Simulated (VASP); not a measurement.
# BaZn (Pm-3m) in VASP: notebook

One crystal, BaZn, is run at these levels: PBEsol; tasks: single point.

Everything below comes from runs of VASP 6.6.1. Logs are shortened: lines on timing, memory, paths and dates and some standing lists are left out, and cuts for length are marked.

### 1 The cell of the first run

Symmetry: Pm-3m, No. 221, cubic system. Conventional cell: a = 3.942 Å, b = 3.942 Å, c = 3.942 Å, α = 90.00°, β = 90.00°, γ = 90.00°. Ba (site symmetry m-3m) has 8 Zn at 3.41 Å as nearest neighbours. Zn (site symmetry m-3m) is surrounded by 8 Ba at 3.41 Å.

The cell comes from a database or a generator and needn't be the stable form of this composition.

### 2 Single point, PBEsol (cell relaxed at 1 GPa)

The input, INCAR:

```
SYSTEM = BaZn
PREC = Accurate
ENCUT = 520
EDIFF = 1E-6
ISMEAR = -1
SIGMA = 0.1
LREAL = .FALSE.
LASPH = .TRUE.
NELM = 80
ALGO = Normal
ISIF = 2
LWAVE = .FALSE.
LCHARG = .FALSE.
GGA = PS
NBANDS = 18
```

The input, KPOINTS:

```
Automatic mesh
0
G
  12 12 12
  0 0 0
```

The input, POSCAR:

```
BaZn
1.0
    3.9415410502      0.0000000000      0.0000000000
    0.0000000000      3.9415410502      0.0000000000
    0.0000000000      0.0000000000      3.9415410502
Ba Zn
1 1
Direct
    0.0000000000      0.0000000000      0.0000000000
    0.5000000000      0.5000000000      0.5000000000
```

Potentials or basis: VASP PAW PBE potentials, release 64 (Ba_sv, Zn).

Launch:

```
cat potpaw_PBE.64/Ba_sv/POTCAR potpaw_PBE.64/Zn/POTCAR > POTCAR
mpirun -np 1 vasp_std > vasp.out
```

OUTCAR:

```text
SYSTEM = BaZn
   PREC = Accurate
   ENCUT = 520
   EDIFF = 1E-6
   ISMEAR = -1
   LREAL = .FALSE.
   LASPH = .TRUE.
   NELM = 80
   ISIF = 2
   GGA = PS

 ion  position               nearest neighbor table
   1  0.000  0.000  0.000-   2 3.41   2 3.41   2 3.41   2 3.41   2 3.41   2 3.41   2 3.41   2 3.41

   2  0.500  0.500  0.500-   1 3.41   1 3.41   1 3.41   1 3.41   1 3.41   1 3.41   1 3.41   1 3.41

  LATTYP: Found a simple cubic cell.
 ALAT       =     3.9415410502

  Lattice vectors:

 A1 = (   3.9415410502,   0.0000000000,   0.0000000000)
 A2 = (   0.0000000000,   3.9415410502,   0.0000000000)
 A3 = (   0.0000000000,   0.0000000000,   3.9415410502)

Analysis of symmetry for initial positions (statically):
=====================================================================
 Subroutine PRICEL returns:
 Original cell was already a primitive cell.

 Routine SETGRP: Setting up the symmetry group for a
 simple cubic supercell.

 Subroutine GETGRP returns: Found 48 space group operations
 (whereof 48 operations were pure point group operations)
 out of a pool of 48 trial point group operations.

The static configuration has the point symmetry O_h .

Analysis of symmetry for dynamics (positions and initial velocities):
=====================================================================
 Subroutine PRICEL returns:
 Original cell was already a primitive cell.

 Routine SETGRP: Setting up the symmetry group for a
 simple cubic supercell.

 Subroutine GETGRP returns: Found 48 space group operations
 (whereof 48 operations were pure point group operations)
 out of a pool of 48 trial point group operations.

The dynamic configuration has the point symmetry O_h .

 Subroutine INISYM returns: Found 48 space group operations
 (whereof 48 operations are pure point group operations),
 and found     1 'primitive' translations

----------------------------------------------------------------------------------------

                                     Primitive cell

  volume of cell :      61.2348

  direct lattice vectors                    reciprocal lattice vectors
     3.941541050  0.000000000  0.000000000     0.253707874  0.000000000  0.000000000
     0.000000000  3.941541050  0.000000000     0.000000000  0.253707874  0.000000000
     0.000000000  0.000000000  3.941541050     0.000000000  0.000000000  0.253707874

  length of vectors
     3.941541050  3.941541050  3.941541050     0.253707874  0.253707874  0.253707874

  position of ions in fractional coordinates (direct lattice)
     0.000000000  0.000000000  0.000000000
     0.500000000  0.500000000  0.500000000

  ion indices of the primitive-cell ions
   primitive index   ion index
                 1           1
                 2           2

----------------------------------------------------------------------------------------

 KPOINTS: Automatic mesh

Automatic generation of k-mesh.
 Grid dimensions read from file:
 generate k-points for:   12   12   12

 Generating k-lattice:

  Cartesian coordinates                     Fractional coordinates (reciprocal lattice)
     0.021142323  0.000000000  0.000000000     0.083333333  0.000000000  0.000000000
     0.000000000  0.021142323  0.000000000     0.000000000  0.083333333  0.000000000
     0.000000000  0.000000000  0.021142323     0.000000000  0.000000000  0.083333333

  Length of vectors
     0.021142323  0.021142323  0.021142323

  Shift w.r.t. Gamma in fractional coordinates (k-lattice)
     0.000000000  0.000000000  0.000000000

 Subroutine IBZKPT returns following result:
 ===========================================

 Found     84 irreducible k-points:

 Following reciprocal coordinates:
            Coordinates               Weight
  0.000000  0.000000  0.000000      1.000000
  0.083333  0.000000  0.000000      6.000000
  0.166667  0.000000  0.000000      6.000000
  0.250000  0.000000  0.000000      6.000000
  0.333333  0.000000  0.000000      6.000000
  0.416667  0.000000  0.000000      6.000000
[... 16 lines left out ...]
  0.333333  0.333333  0.000000     12.000000
  0.416667  0.333333  0.000000     24.000000
 [... further k-points ...]
   k-points           NKPTS =     84   k-points in BZ     NKDIM =     84   number of bands    NBANDS=     18
   number of dos      NEDOS =    301   number of ions     NIONS =      2
   total plane-waves  NPLWV =  27000
   dimension x,y,z NGX =    30 NGY =   30 NGZ =   30
   dimension x,y,z NGXF=    60 NGYF=   60 NGZF=   60
   ions per type =               1   1
   NGX,Y,Z   is equivalent  to a cutoff of  12.65, 12.65, 12.65 a.u.
   NGXF,Y,Z  is equivalent  to a cutoff of  25.31, 25.31, 25.31 a.u.
 SYSTEM =  BaZn
   PREC   = accura    normal or accurate (medium, high low for compatibility)
   ISTART =      0    job   : 0-new  1-cont  2-samecut
   ICHARG =      2    charge: 1-file 2-atom 10-const
   ISPIN  =      1    spin polarized calculation?
   LNONCOLLINEAR =      F non collinear calculations
   LSORBIT =      F    spin-orbit coupling
   LASPH  =      T    aspherical Exc in radial PAW
   ENCUT  =  520.0 eV  38.22 Ry    6.18 a.u.   7.33  7.33  7.33*2*pi/ulx,y,z
   NELM   =     80;   NELMIN=  2; NELMDL= -5     # of ELM steps
   EDIFF  = 0.1E-05   stopping-criterion for ELM
   LREAL  =      F    real-space projection
   EDIFFG = 0.1E-04   stopping-criterion for IOM
   NSW    =      0    number of steps for IOM
   IBRION =     -1    ionic relax: 0-MD 1-quasi-New 2-CG
   NFREE  =      0    steps in history (QN), initial steepest desc. (CG)
   ISIF   =      2    stress and relaxation
   ISYM   =      2    0-nonsym 1-usesym 2-fastsym
   POTIM  = 0.5000    time-step for ionic-motion
   TEBEG  =    0.0;   TEEND  =   0.0 temperature during run
   PSTRESS=    0.0 pullay stress
   NELECT =      22.0000    total number of electrons
   NUPDOWN=      -1.0000    fix difference up-down
   EMIN   =  10.00;   EMAX   =-10.00  energy-range for DOS
   EFERMI =   0.00;   METHOD = LEGACY
   ISMEAR =    -1;   SIGMA  =   0.10  broadening in eV -4-tet -1-fermi 0-gaus
   EFERMI_NEDOS =   21; number of points for ismear=-14 and -15
   IALGO  =     38    algorithm
   IMIX   =      4    mixing-type and parameters
     AMIX     =   0.40;   BMIX     =  1.00
     AMIX_MAG =   1.60;   BMIX_MAG =  1.00
  volume/ion in A,a.u.               =      30.62       206.62
  Fermi-wavevector in a.u.,A,eV,Ry     =   1.163812  2.199287 18.428540  1.354459
  Thomas-Fermi vector in A             =   2.300358
   LORBIT       =      0    0 simple, 1 ext, 2 COOP (PROOUT), +10 PAW based schemes
   GGA     = PS    functional components
   LHFCALC =     F    Hartree Fock is set to
   AEXX    =    0.0000 exact exchange contribution
   IVDW    =     0    specifies the selected vdW correction
   LEPSILON=     F    determine dielectric tensor
   LRPA    =     F    only Hartree local field effects (RPA)
 non-spin polarized calculation
  energy-cutoff  :      520.00
  volume of cell :       61.23
 maximum number of plane-waves:      1675
 NGX is ok and might be reduce to    30
   NGX = 15   NGY = 15   NGZ = 15

 number of electron      22.0000005 magnetization

 Free energy of the ion-electron system (eV)
  ---------------------------------------------------
  ext. energy  EPLUGINS =         0.00000000
  ---------------------------------------------------
  free energy    TOTEN  =        -3.97720807 eV

  energy without entropy =       -3.92761709  energy(sigma->0) =       -3.95241258

 E-fermi :   2.4732     XC(G=0):  -9.4344

 val. band max:        2.4570891215   @ k =   0.2500   0.0000   0.0000
 cond. band min:       2.4759073531   @ k =   0.2500   0.1667   0.0000
 fundamental gap:      0.0188182316
 Fermi energy:         2.4731836549

 k-point     1 :       0.0000    0.0000    0.0000
  band No.  band energies     occupation
      1     -25.6286      2.00000
      2     -10.5263      2.00000
      3     -10.5263      2.00000
      4     -10.5263      2.00000
      5      -4.6085      2.00000
      6      -4.6085      2.00000
[... 10 lines left out ...]
     17       7.8854      0.00000
     18       7.8854      0.00000

 k-point     2 :       0.0833    0.0000    0.0000
  band No.  band energies     occupation
      1     -25.6241      2.00000
      2     -10.5944      2.00000
      3     -10.5211      2.00000
      4     -10.5211      2.00000
      5      -4.6068      2.00000
      6      -4.5999      2.00000
[... 10 lines left out ...]
     17       8.2889      0.00000
     18       8.2889      0.00000

 k-point     3 :       0.1667    0.0000    0.0000
  band No.  band energies     occupation
      1     -25.6116      2.00000
      2     -10.7727      2.00000
      3     -10.5067      2.00000
      4     -10.5067      2.00000
      5      -4.6020      2.00000
      6      -4.5768      2.00000
[... 10 lines left out ...]
     17       8.9776      0.00000
     18       8.9776      0.00000

 k-point     4 :       0.2500    0.0000    0.0000
  band No.  band energies     occupation
      1     -25.5945      2.00000
      2     -11.0010      2.00000
      3     -10.4870      2.00000
      4     -10.4870      2.00000
      5      -4.5954      2.00000
      6      -4.5462      2.00000
[... 375 lines left out ...]
      4     -10.4020      2.00000
      5      -4.5649      2.00000
      6      -4.5529      2.00000
[... 10 lines left out ...]
     17       9.2286      0.00000
     18       9.8318      0.00000

 k-point    23 :       0.3333    0.3333    0.0000
  band No.  band energies     occupation
      1     -25.5282      2.00000
      2     -11.1132      2.00000
      3     -11.0642      2.00000
      4     -10.4015      2.00000
      5      -4.5678      2.00000
      6      -4.5566      2.00000
[... 10 lines left out ...]
     17       8.2507      0.00000
     18       9.6825      0.00000

 k-point    24 :       0.4167    0.3333    0.0000
  band No.  band energies     occupation
      1     -25.5161      2.00000
      2     -11.2267      2.00000
      3     -11.0558      2.00000
      4     -10.3852      2.00000
      5      -4.5715      2.00000
      6      -4.5624      2.00000
[... 10 lines left out ...]
     17       8.6108      0.00000
     18       9.1133      0.00000

 [... further k-points ...]
[... 5 lines left out ...]
  --------------------------------------------------------------------------------------
  -------------------------------------------------------------------------------------
  Total        0.5775061      0.5775061      0.5775061      0.0000000     -0.0000000     -0.0000000
  in kB       15.1101575     15.1101575     15.1101575      0.0000000     -0.0000000     -0.0000000
  external PRESSURE =      15.1101575 kB  Pullay stress =       0.0000000 kB

 VOLUME and BASIS-vectors are now :
 -----------------------------------------------------------------------------
  energy-cutoff  :      520.00
  volume of cell :       61.23
      direct lattice vectors                 reciprocal lattice vectors
     3.941541050  0.000000000  0.000000000     0.253707874  0.000000000  0.000000000
     0.000000000  3.941541050  0.000000000     0.000000000  0.253707874  0.000000000
     0.000000000  0.000000000  3.941541050     0.000000000  0.000000000  0.253707874

 POSITION                                       TOTAL-FORCE (eV/Angst)
 -----------------------------------------------------------------------------------
      0.00000      0.00000      0.00000         0.000000      0.000000      0.000000
      1.97077      1.97077      1.97077         0.000000      0.000000      0.000000
 -----------------------------------------------------------------------------------
    total drift:                                0.000000      0.000000      0.000000

  FREE ENERGIE OF THE ION-ELECTRON SYSTEM (eV)
  ---------------------------------------------------
  free  energy   TOTEN  =        -3.9772080703 eV

  energy  without entropy=       -3.9276170949  energy(sigma->0) =       -3.95241258
```

It took 46 s on 1 thread of Intel Xeon Platinum 8559C (Emerald Rapids), shared host; peak memory 0.23 GiB.

Results:

```
Free energy            : -3.9772 eV
Pressure               : 1.5 GPa
Band gap on the k mesh : none (metal or under the smearing width)
```

Levels at points of the mesh, in eV from the Fermi level:
| k point | band 9 | band 10 | band 11 | band 12 | band 13 | band 14 |
| --- | --- | --- | --- | --- | --- | --- |
| (0.00, 0.00, 0.00) | -6.99 | -5.55 | 0.43 | 0.43 | 4.21 | 4.21 |
| (0.50, 0.00, 0.00) | -6.96 | -3.16 | -1.99 | 1.06 | 1.70 | 1.70 |
| (0.50, 0.50, 0.00) | -6.92 | -3.93 | 0.99 | 0.99 | 1.05 | 3.44 |
| (0.50, 0.50, 0.50) | -6.92 | -1.72 | -1.47 | -1.47 | -1.47 | 6.61 |

Caveat: the PAW data sets were made with another functional, which shifts forces and pressure a little. Spin-orbit coupling is left out, which matters for the levels of Ba.

### 3 Single point, PBEsol (cell and atoms relaxed by PAW)

The input, INCAR:

```
PREC = Accurate
ENCUT = 520
EDIFF = 1E-6
ISMEAR = -1
SIGMA = 0.1
LREAL = F
LASPH = T
NELM = 60
ALGO = Normal
ISIF = 2
LWAVE = F
LCHARG = T
GGA = PS
LELF = T
LVHAR = T
NBANDS = 18
```

The input, KPOINTS:

```
regular mesh
0
Gamma
  12 12 12
```

The input, POSCAR:

```
BaZn
1.0
    3.9929925956      0.0000000000      0.0000000000
    0.0000000000      3.9929925956      0.0000000000
    0.0000000000      0.0000000000      3.9929925956
Ba Zn
1 1
Direct
    0.0000000000      0.0000000000      0.0000000000
    0.5000000000      0.5000000000      0.5000000000
```

Potentials or basis: VASP PAW PBE potentials, release 64 (Ba_sv, Zn).

Launch:

```
cat potpaw_PBE.64/Ba_sv/POTCAR potpaw_PBE.64/Zn/POTCAR > POTCAR
mpirun -np 1 vasp_std > vasp.out
```

It took 52 s on 1 thread of Intel Xeon Platinum 8559C (Emerald Rapids), shared host; peak memory 0.24 GiB.

The run converged. Its results:

| Property | Result |
| --- | --- |
| Free energy | -3.9914 eV |
| Pressure | 0.4 GPa |
| Band gap on the k mesh | none (metal or under the smearing width) |

Levels at points of the mesh, in eV from the Fermi level:
```
           k point  band 8  band 9  band 10  band 11  band 12  band 13  band 14  band 15
(0.00, 0.00, 0.00)   -6.96   -6.96    -5.47     0.47     0.47     4.07     4.07     4.07
(0.50, 0.00, 0.00)   -6.95   -6.93    -3.20    -1.95     1.08     1.68     1.68     5.52
(0.50, 0.50, 0.00)   -7.00   -6.89    -3.86     0.90     0.90     1.01     3.36     3.36
(0.50, 0.50, 0.50)   -6.89   -6.89    -1.77    -1.37    -1.37    -1.37     6.30     6.30
```

Caveat: the PAW data sets were made with another functional, which shifts forces and pressure a little.
